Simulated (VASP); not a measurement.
# H3CF: structure and properties in VASP

Wanted: the relaxed cell of H3CF and its properties. The steps: relaxing cell and atoms (r2SCAN), second relaxation, density, ELF and potential (r2SCAN), bands along the symmetry lines (r2SCAN), total and projected DOS (r2SCAN), field gradients at the nuclei (r2SCAN), volume scan with r2SCAN and fit for r2SCAN. The start is a cell from a database of measured crystal structures.

Method: r2SCAN; plane waves and PAW (H, C, F), in VASP 6.6.1.

### 1. The starting structure

Before any relaxation, the start is as follows. It takes space group P2_1/c (No. 14, monoclinic). The conventional cell has a = 3.960 Å, b = 7.502 Å, c = 6.831 Å, α = 90.00°, β = 112.73°, γ = 90.00°. Nearest to H lie 1 C at 1.08 Å. Nearest to H lie 1 C at 1.07 Å. Nearest to C lie 3 H at 1.07 to 1.08 Å and 1 F at 1.40 Å. Nearest to F lie 1 C at 1.40 Å. Farther neighbours and most contacts between anions are not listed.

### 2. Relaxing cell and atoms (r2SCAN)

Properties are meant for the cell that this level of theory prefers, so cell and atoms are relaxed first (ISIF = 3) until forces and stress are small; EDIFFG sets the threshold. r2SCAN adds the kinetic-energy density, costs more than a GGA and is run with LASPH.

Input file INCAR:

```
SYSTEM = H3CF
PREC = Accurate
ENCUT = 520
EDIFF = 1E-06
NELM = 100
ISMEAR = 0
SIGMA = 0.05
LREAL = .FALSE.
ALGO = Normal
METAGGA = R2SCAN
LASPH = .TRUE.
NBANDS = 48
LORBIT = 11
LWAVE = .FALSE.
LCHARG = .FALSE.
KPAR = 8
IBRION = 2
NSW = 60
ISIF = 3
EDIFFG = -0.01
```

Input file POSCAR:

```
H3CF
1.0
    3.9598000000      0.0000000000      0.0000000000
    0.0000000000      7.5023000000      0.0000000000
   -2.6387788525      0.0000000000      6.3002963754
H C F
12 4 4
Direct
    0.1471000000      0.6714000000      0.3495000000
    0.8529000000      0.1714000000      0.1505000000
    0.8529000000      0.3286000000      0.6505000000
    0.1471000000      0.8286000000      0.8495000000
    0.8850000000      0.5987000000      0.0876000000
    0.1150000000      0.0987000000      0.4124000000
    0.1150000000      0.4013000000      0.9124000000
    0.8850000000      0.9013000000      0.5876000000
    0.7324000000      0.5594000000      0.2914000000
    0.2676000000      0.0594000000      0.2086000000
    0.2676000000      0.4406000000      0.7086000000
    0.7324000000      0.9406000000      0.7914000000
    0.8757000000      0.6501000000      0.2310000000
    0.1243000000      0.1501000000      0.2690000000
    0.1243000000      0.3499000000      0.7690000000
    0.8757000000      0.8499000000      0.7310000000
    0.6798000000      0.8103000000      0.1923000000
    0.3202000000      0.3103000000      0.3077000000
    0.3202000000      0.1897000000      0.8077000000
    0.6798000000      0.6897000000      0.6923000000
```

Input file KPOINTS:

```
Automatic mesh
0
Gamma
6 3 4
0 0 0
```

PAW data sets: H, C and F (PBE family, release 64).

The run is started by

```bash
> mpirun -np 8 vasp_std
```

Output:

```text
[banner, memory and clock lines left out]
running    8 mpi-ranks, on    1 nodes
 distrk:  each k-point on    1 cores,    8 groups
 distr:  one band on    1 cores,    1 groups

 POSCAR found type information on POSCAR H C F
 POSCAR found :  3 types and      20 ions
|                                                                             |
|           W    W    AA    RRRRR   N    N  II  N    N   GGGG   !!!           |
|           W    W   A  A   R    R  NN   N  II  NN   N  G    G  !!!           |
|           W    W  A    A  R    R  N N  N  II  N N  N  G       !!!           |
|           W WW W  AAAAAA  RRRRR   N  N N  II  N  N N  G  GGG   !            |
|           WW  WW  A    A  R   R   N   NN  II  N   NN  G    G                |
|           W    W  A    A  R    R  N    N  II  N    N   GGGG   !!!           |
|                                                                             |
|     For optimal performance we recommend to set                             |
|       NCORE = 2 up to number-of-cores-per-socket                            |
|     NCORE specifies how many cores store one orbital (NPAR=cpu/NCORE).      |
|     This setting can greatly improve the performance of VASP for DFT.       |
|     The default, NCORE=1 might be grossly inefficient on modern             |
|     multi-core architectures or massively parallel machines. Do your        |
|     Unfortunately you need to use the default for GW and RPA                |
|     calculations (for HF NCORE is supported but not extensively tested      |
|     yet).                                                                   |
|                                                                             |

|                                                                             |
|               ----> ADVICE to this user running VASP <----                  |
|                                                                             |
|     You have a (more or less) 'large supercell' and for larger cells it     |
|     might be more efficient to use real-space projection operators.         |
|     Therefore, try LREAL= Auto in the INCAR file.                           |
|     Mind: For very accurate calculation, you might also keep the            |
|     reciprocal projection scheme (i.e. LREAL=.FALSE.).                      |
|                                                                             |

|                                                                             |
|               ----> ADVICE to this user running VASP <----                  |
|                                                                             |
|     You enforced a specific xc type in the INCAR file but a different       |
|     [... a line on the potential file left out ...]
|     I HOPE YOU KNOW WHAT YOU ARE DOING!                                     |
|                                                                             |

 LDA part: xc-table for (None), standard interpolation
 POSCAR, INCAR and KPOINTS ok, starting setup
 FFT: planning ... GRIDC
 FFT: planning ... GRID_SOFT
 FFT: planning ... GRID
 WAVECAR not read
 entering main loop
       N       E                     dE             d eps       ncg     rms          rms(c)
DAV:   1     0.255826188430E+03    0.25583E+03   -0.27528E+04  2696   0.105E+03
DAV:   2    -0.103480508122E+03   -0.35931E+03   -0.34715E+03  3400   0.251E+02
DAV:   3    -0.127125097855E+03   -0.23645E+02   -0.23496E+02  3400   0.645E+01
DAV:   4    -0.127365603880E+03   -0.24051E+00   -0.24032E+00  3144   0.743E+00
DAV:   5    -0.127368069550E+03   -0.24657E-02   -0.24655E-02  3384   0.732E-01    0.163E+01
DAV:   6    -0.106467338057E+03    0.20901E+02   -0.40787E+00  3024   0.922E+00    0.967E+00
DAV:   7    -0.105396747355E+03    0.10706E+01   -0.34201E+00  3352   0.826E+00    0.361E+00
DAV:   8    -0.105314365695E+03    0.82382E-01   -0.18143E-01  3160   0.340E+00    0.150E+00
DAV:   9    -0.105330901705E+03   -0.16536E-01   -0.79759E-02  2768   0.168E+00    0.367E-01
DAV:  10    -0.105332415253E+03   -0.15135E-02   -0.58343E-03  3120   0.670E-01    0.132E-01
DAV:  11    -0.105334721131E+03   -0.23059E-02   -0.44170E-03  2816   0.352E-01    0.110E-01
DAV:  12    -0.105334617472E+03    0.10366E-03   -0.62090E-04  3432   0.204E-01    0.176E-02
DAV:  13    -0.105334662363E+03   -0.44891E-04   -0.12760E-04  2864   0.561E-02    0.737E-03
DAV:  14    -0.105334667653E+03   -0.52907E-05   -0.13821E-05  3104   0.255E-02    0.667E-03
DAV:  15    -0.105334667260E+03    0.39291E-06   -0.18251E-06  2320   0.914E-03
   1 F= -.10533467E+03 E0= -.10533467E+03  d E =-.105335E+03
 curvature:   0.00 expect dE= 0.000E+00 dE for cont linesearch  0.000E+00
 trial: gam= 0.00000 g(F)=  0.488E+00 g(S)=  0.101E+00 ort = 0.000E+00 (trialstep = 0.100E+01)
 search vector abs. value=  0.589E+00
 bond charge predicted
       N       E                     dE             d eps       ncg     rms          rms(c)
DAV:   1    -0.105227188025E+03    0.10748E+00   -0.43039E+01  2696   0.350E+01    0.307E+00
DAV:   2    -0.105236166391E+03   -0.89784E-02   -0.14526E+00  3384   0.732E+00    0.143E+00
DAV:   3    -0.105239894870E+03   -0.37285E-02   -0.26445E-01  3024   0.295E+00    0.786E-01
DAV:   4    -0.105234858308E+03    0.50366E-02   -0.33569E-02  3120   0.142E+00    0.489E-01
DAV:   5    -0.105236404902E+03   -0.15466E-02   -0.81558E-03  2800   0.510E-01    0.171E-01
DAV:   6    -0.105235879525E+03    0.52538E-03   -0.20538E-03  3208   0.327E-01    0.355E-02
DAV:   7    -0.105235909812E+03   -0.30287E-04   -0.48632E-04  2976   0.109E-01    0.348E-02
DAV:   8    -0.105235895411E+03    0.14400E-04   -0.25606E-05  3336   0.402E-02    0.130E-02
DAV:   9    -0.105235895024E+03    0.38689E-06   -0.13623E-05  3032   0.198E-02    0.343E-03
DAV:  10    -0.105235894991E+03    0.33943E-07   -0.52779E-07  1736   0.431E-03
   2 F= -.10523589E+03 E0= -.10523589E+03  d E =0.987723E-01
[... from here on, the cycles between the ionic steps are left out ...]
   3 F= -.10545451E+03 E0= -.10545451E+03  d E =-.119839E+00
   4 F= -.10545546E+03 E0= -.10545546E+03  d E =-.957250E-03
   5 F= -.10547614E+03 E0= -.10547614E+03  d E =-.216370E-01
   6 F= -.10549652E+03 E0= -.10549652E+03  d E =-.203738E-01
   7 F= -.10549662E+03 E0= -.10549662E+03  d E =-.204731E-01
   8 F= -.10549775E+03 E0= -.10549775E+03  d E =-.113190E-02
   9 F= -.10549775E+03 E0= -.10549775E+03  d E =-.113468E-02
  10 F= -.10549859E+03 E0= -.10549859E+03  d E =-.835144E-03
  11 F= -.10550061E+03 E0= -.10550061E+03  d E =-.285555E-02
  12 F= -.10550248E+03 E0= -.10550248E+03  d E =-.473183E-02
  13 F= -.10550427E+03 E0= -.10550427E+03  d E =-.178239E-02
  14 F= -.10550636E+03 E0= -.10550636E+03  d E =-.387264E-02
  15 F= -.10550756E+03 E0= -.10550756E+03  d E =-.120961E-02
  16 F= -.10550931E+03 E0= -.10550931E+03  d E =-.295607E-02
  17 F= -.10551119E+03 E0= -.10551119E+03  d E =-.483316E-02
  18 F= -.10551133E+03 E0= -.10551133E+03  d E =-.497557E-02
  19 F= -.10551234E+03 E0= -.10551234E+03  d E =-.100708E-02
  20 F= -.10551235E+03 E0= -.10551235E+03  d E =-.102083E-02
  21 F= -.10551235E+03 E0= -.10551235E+03  d E =-.101843E-02
  22 F= -.10551235E+03 E0= -.10551235E+03  d E =-.102073E-02
  23 F= -.10551253E+03 E0= -.10551253E+03  d E =-.180392E-03
  24 F= -.10551258E+03 E0= -.10551258E+03  d E =-.232341E-03
  25 F= -.10551269E+03 E0= -.10551269E+03  d E =-.101037E-03
  26 F= -.10551275E+03 E0= -.10551275E+03  d E =-.166990E-03
  27 F= -.10551275E+03 E0= -.10551275E+03  d E =-.169243E-03
  28 F= -.10551277E+03 E0= -.10551277E+03  d E =-.142216E-04
 trial-energy change:   -0.000014  1 .order   -0.000013   -0.000045    0.000019
 step:   0.3531(harm=  0.3531)  dis= 0.00026  next Energy=  -105.512769 (dE=-0.158E-04)
 bond charge predicted
       N       E                     dE             d eps       ncg     rms          rms(c)
DAV:   1    -0.105512768548E+03   -0.57055E-06   -0.33959E-04  2688   0.916E-02    0.508E-03
DAV:   2    -0.105512769246E+03   -0.69756E-06   -0.86616E-06  3240   0.150E-02
  29 F= -.10551277E+03 E0= -.10551277E+03  d E =-.159776E-04
 curvature:  -0.27 expect dE=-0.117E-04 dE for cont linesearch -0.291E-07
 trial: gam= 0.37954 g(F)=  0.307E-04 g(S)=  0.129E-04 ort = 0.385E-05 (trialstep = 0.470E+00)
 search vector abs. value=  0.662E-04
 reached required accuracy - stopping structural energy minimisation
```

It took 39 min on 8 MPI ranks of AMD EPYC 7R43, shared host; peak memory 3.5 GiB; 5.1 h of CPU time.

The logs omit lines about the potential files and the build; timing stands in the text.

Parts of OUTCAR (step 2):

```text
ion  position               nearest neighbor table
   1  0.147  0.671  0.349-  13 1.08
   2  0.853  0.171  0.151-  14 1.08
   3  0.853  0.329  0.651-  15 1.08
   4  0.147  0.829  0.849-  16 1.08
   5  0.885  0.599  0.088-  13 1.07
   6  0.115  0.099  0.412-  14 1.07
   7  0.115  0.401  0.912-  15 1.07
   8  0.885  0.901  0.588-  16 1.07
   9  0.732  0.559  0.291-  13 1.07
  10  0.268  0.059  0.209-  14 1.07
  11  0.268  0.441  0.709-  15 1.07
  12  0.732  0.941  0.791-  16 1.07
  13  0.876  0.650  0.231-   9 1.07   5 1.07   1 1.08  17 1.40
  14  0.124  0.150  0.269-  10 1.07   6 1.07   2 1.08  18 1.40
  15  0.124  0.350  0.769-  11 1.07   7 1.07   3 1.08  19 1.40
  16  0.876  0.850  0.731-  12 1.07   8 1.07   4 1.08  20 1.40
  17  0.680  0.810  0.192-  13 1.40
  18  0.320  0.310  0.308-  14 1.40
  19  0.320  0.190  0.808-  15 1.40
  20  0.680  0.690  0.692-  16 1.40

  LATTYP: Found a simple monoclinic cell.
 ALAT       =     3.9598000000
 B/A-ratio  =     1.8946158897
 C/A-ratio  =     1.6256629123
 COS(beta)  =    -0.2052135441

 Subroutine GETGRP returns: Found  4 space group operations
 (whereof  2 operations were pure point group operations)

The static configuration has the point symmetry S_2 .
 The point group associated with its full space group is C_2h.

 Found     28 irreducible k-points:

   k-points           NKPTS =     28   k-points in BZ     NKDIM =     28   number of bands    NBANDS=     48

   dimension x,y,z NGX =    30 NGY =   56 NGZ =   54
   dimension x,y,z NGXF=    60 NGYF=  112 NGZF=  108

   ENCUT  =  520.0 eV  38.22 Ry    6.18 a.u.   7.36 13.95 12.70*2*pi/ulx,y,z

   NELECT =      56.0000    total number of electrons

 k-points in reciprocal lattice and weights: Automatic mesh
   0.00000000  0.00000000  0.00000000       0.014
   0.16666667  0.00000000  0.00000000       0.028
   0.33333333  0.00000000  0.00000000       0.028
   0.50000000  0.00000000  0.00000000       0.014
   0.00000000  0.33333333  0.00000000       0.028
   0.16666667  0.33333333  0.00000000       0.056
   0.33333333  0.33333333  0.00000000       0.056
   0.50000000  0.33333333  0.00000000       0.028
   0.00000000  0.00000000  0.25000000       0.028
[...]
0.33333333  0.33333333  0.50000000       0.056
   0.50000000  0.33333333  0.50000000       0.028

 average (electrostatic) potential at core
       1 -40.4385       2 -40.4385       3 -40.4385       4 -40.4385       5 -40.5333
       6 -40.5333       7 -40.5333       8 -40.5333       9 -40.4513      10 -40.4513
      11 -40.4513      12 -40.4513      13 -58.1285      14 -58.1286      15 -58.1286
      16 -58.1285      17 -85.5855      18 -85.5855      19 -85.5855      20 -85.5855

 E-fermi :  -3.8139

 k-point     1 :       0.0000    0.0000    0.0000
  band No.  band energies     occupation
    ...
     24      -4.6373      2.00000
     25      -4.6306      2.00000
     26      -4.2978      2.00000
     27      -4.1713      2.00000
     28      -4.0874      2.00000
     29       3.8716      0.00000
     30       3.9667      0.00000
     31       4.1652      0.00000
     32       6.0094      0.00000
     33       7.0040      0.00000
    ...

 k-point     2 :       0.1667    0.0000    0.0000
  band No.  band energies     occupation
    ...
     24      -4.5995      2.00000
     25      -4.4877      2.00000
     26      -4.4006      2.00000
     27      -4.2894      2.00000
     28      -4.1732      2.00000
     29       3.5905      0.00000
     30       4.2004      0.00000
     31       4.6616      0.00000
     32       6.5282      0.00000
     33       6.6682      0.00000
    ...

 k-point     3 :       0.3333    0.0000    0.0000
  band No.  band energies     occupation
    ...
     24      -4.6345      2.00000
     25      -4.5397      2.00000
     26      -4.4381      2.00000
     27      -4.3552      2.00000
     28      -4.2600      2.00000
     29       3.8097      0.00000
     30       4.3952      0.00000
     31       5.4701      0.00000
     32       5.8485      0.00000
     33       6.1821      0.00000
    ...

  Total        0.0247325      0.0383796      0.0085729      0.0000000      0.0000000      0.0399932
  in kB        0.2227290      0.3456289      0.0772040      0.0000000      0.0000000      0.3601595
  external PRESSURE =       0.2151873 kB  Pullay stress =       0.0000000 kB

  energy-cutoff  :      520.00
  volume of cell :      177.91
      direct lattice vectors                 reciprocal lattice vectors
     3.893167520  0.000000000  0.001761871     0.256811558  0.000000000  0.107604450
     0.000000000  7.387060132  0.000000000     0.000000000  0.135371851  0.000000000
    -2.591552089  0.000000000  6.185065127    -0.000073155  0.000000000  0.161649133

 POSITION                                       TOTAL-FORCE (eV/Angst)
 -----------------------------------------------------------------------------------
     -0.30654      4.97464      2.18150         0.000763      0.002633      0.003496
      2.90393      1.28111      0.91280        -0.000763      0.002633     -0.003496
      1.60815      2.41242      4.00533        -0.000763     -0.002633     -0.003496
     -1.60232      6.10595      5.27403         0.000763     -0.002633      0.003496
      3.22753      4.44021      0.50589        -0.001781      0.004295     -0.002287
     -0.63014      0.74668      2.58840         0.001781      0.004295      0.002287
     -1.92592      2.94685      5.68094         0.001781     -0.004295      0.002287
      1.93176      6.64038      3.59842        -0.001781     -0.004295     -0.002287
      2.06517      4.08844      1.82848         0.001840      0.000561      0.004503
      0.53222      0.39491      1.26582        -0.001840      0.000561     -0.004503
     -0.76356      3.29862      4.35835        -0.001840     -0.000561     -0.004503
      0.76940      6.99215      4.92101         0.001840     -0.000561      0.004503
      2.80674      4.78847      1.44739         0.006194     -0.001516     -0.003417
     -0.20935      1.09494      1.64690        -0.006194     -0.001516      0.003417
     -1.50513      2.59859      4.73944        -0.006194      0.001516      0.003417
      1.51097      6.29212      4.53992         0.006194      0.001516     -0.003417
      2.14928      6.02120      1.18613        -0.001807     -0.001878      0.005402
      0.44811      2.32767      1.90817         0.001807     -0.001878     -0.005402
     -0.84767      1.36586      5.00070         0.001807      0.001878     -0.005402
      0.85351      5.05939      4.27866        -0.001807      0.001878      0.005402
 -----------------------------------------------------------------------------------
    total drift:                                0.000000      0.000000     -0.000000

  FREE ENERGIE OF THE ION-ELECTRON SYSTEM (eV)
  ---------------------------------------------------
  free  energy   TOTEN  =      -105.5127692460 eV

  energy  without entropy=     -105.5127692460  energy(sigma->0) =     -105.51276925

 reached required accuracy - stopping structural energy minimisation

 total charge
# of ion       s       p       d       tot
------------------------------------------
    1        0.655   0.049   0.000   0.704
    2        0.655   0.049   0.000   0.704
    3        0.655   0.049   0.000   0.704
    4        0.655   0.049   0.000   0.704
    5        0.658   0.048   0.000   0.706
    6        0.658   0.048   0.000   0.706
    7        0.658   0.048   0.000   0.706
    8        0.658   0.048   0.000   0.706
    9        0.655   0.048   0.000   0.704
   10        0.655   0.048   0.000   0.704
   11        0.655   0.048   0.000   0.704
   12        0.655   0.048   0.000   0.704
   13        0.853   1.688   0.000   2.541
   14        0.853   1.688   0.000   2.541
   15        0.853   1.688   0.000   2.541
   16        0.853   1.688   0.000   2.541
   17        1.745   4.386   0.000   6.131
   18        1.745   4.386   0.000   6.131
   19        1.745   4.386   0.000   6.131
   20        1.745   4.386   0.000   6.131
--------------------------------------------------
tot         18.265  24.879   0.000  43.144

[... 3 further parts left out ...]
```

CONTCAR:

```
H3CF
   1.00000000000000
     3.8931675203018763    0.0000000000000000    0.0017618708855298
     0.0000000000000000    7.3870601322307206    0.0000000000000000
    -2.5915520891044270    0.0000000000000000    6.1850651271715007
  H               C               F
    12     4     4
Direct
     0.1560159620295009    0.6734266923920290    0.3526594677931363
     0.8439840379704994    0.1734266923920293    0.1473405322068637
     0.8439840379704994    0.3265733076079708    0.6473405322068639
     0.1560159620295009    0.8265733076079710    0.8526594677931361
     0.8833037789587804    0.6010790023633314    0.0815406642238120
     0.1166962210412194    0.1010790023633314    0.4184593357761880
     0.1166962210412194    0.3989209976366686    0.9184593357761881
     0.8833037789587804    0.8989209976366686    0.5815406642238119
     0.7271121073158724    0.5534600383010834    0.2954204181765747
     0.2728878926841279    0.0534600383010835    0.2045795818234253
     0.2728878926841279    0.4465399616989166    0.7045795818234254
     0.7271121073158724    0.9465399616989166    0.7954204181765746
     0.8765492595781966    0.6482246013573417    0.2337639533059138
     0.1234507404218035    0.1482246013573415    0.2662360466940863
     0.1234507404218035    0.3517753986426587    0.7662360466940864
     0.8765492595781966    0.8517753986426583    0.7337639533059136
     0.6795929170806539    0.8151008827758777    0.1915790638169192
     0.3204070829193459    0.3151008827758776    0.3084209361830806
     0.3204070829193459    0.1848991172241225    0.8084209361830806
     0.6795929170806539    0.6848991172241223    0.6915790638169194
```

The gap is read on the k-mesh alone, so it is an upper bound where the band edges lie off the mesh. The bonds form molecules, held to each other by dispersion, which r2SCAN holds only at short range, so the spacing between them may come out too wide. The PAW data sets were made with PBE, which is usual practice but a small mismatch for other functionals. The run keeps the 4 symmetry operations of its start, so it cannot find a distortion of lower symmetry.

(Continued in part 2 of 7.)

[Lines on the potential files, build, host, timing and source positions are cut from VASP's logs without a mark.]

[Logs are printed without paths, hosts, clocks, repeated set-up lines and the standing remarks that a program may print on its own settings, such as how far it seeks lower states.]

[Hosts, paths, dates, database ids (printed as entryN), source tags and the programs' standing remarks are cut or masked in the printed files.]

[A measured line is paired with the nearest computed mode of its activity, which favours agreement.]

[In band tables of VASP the shares of atoms and orbitals are scaled to a sum of 1 inside the atoms' spheres.]
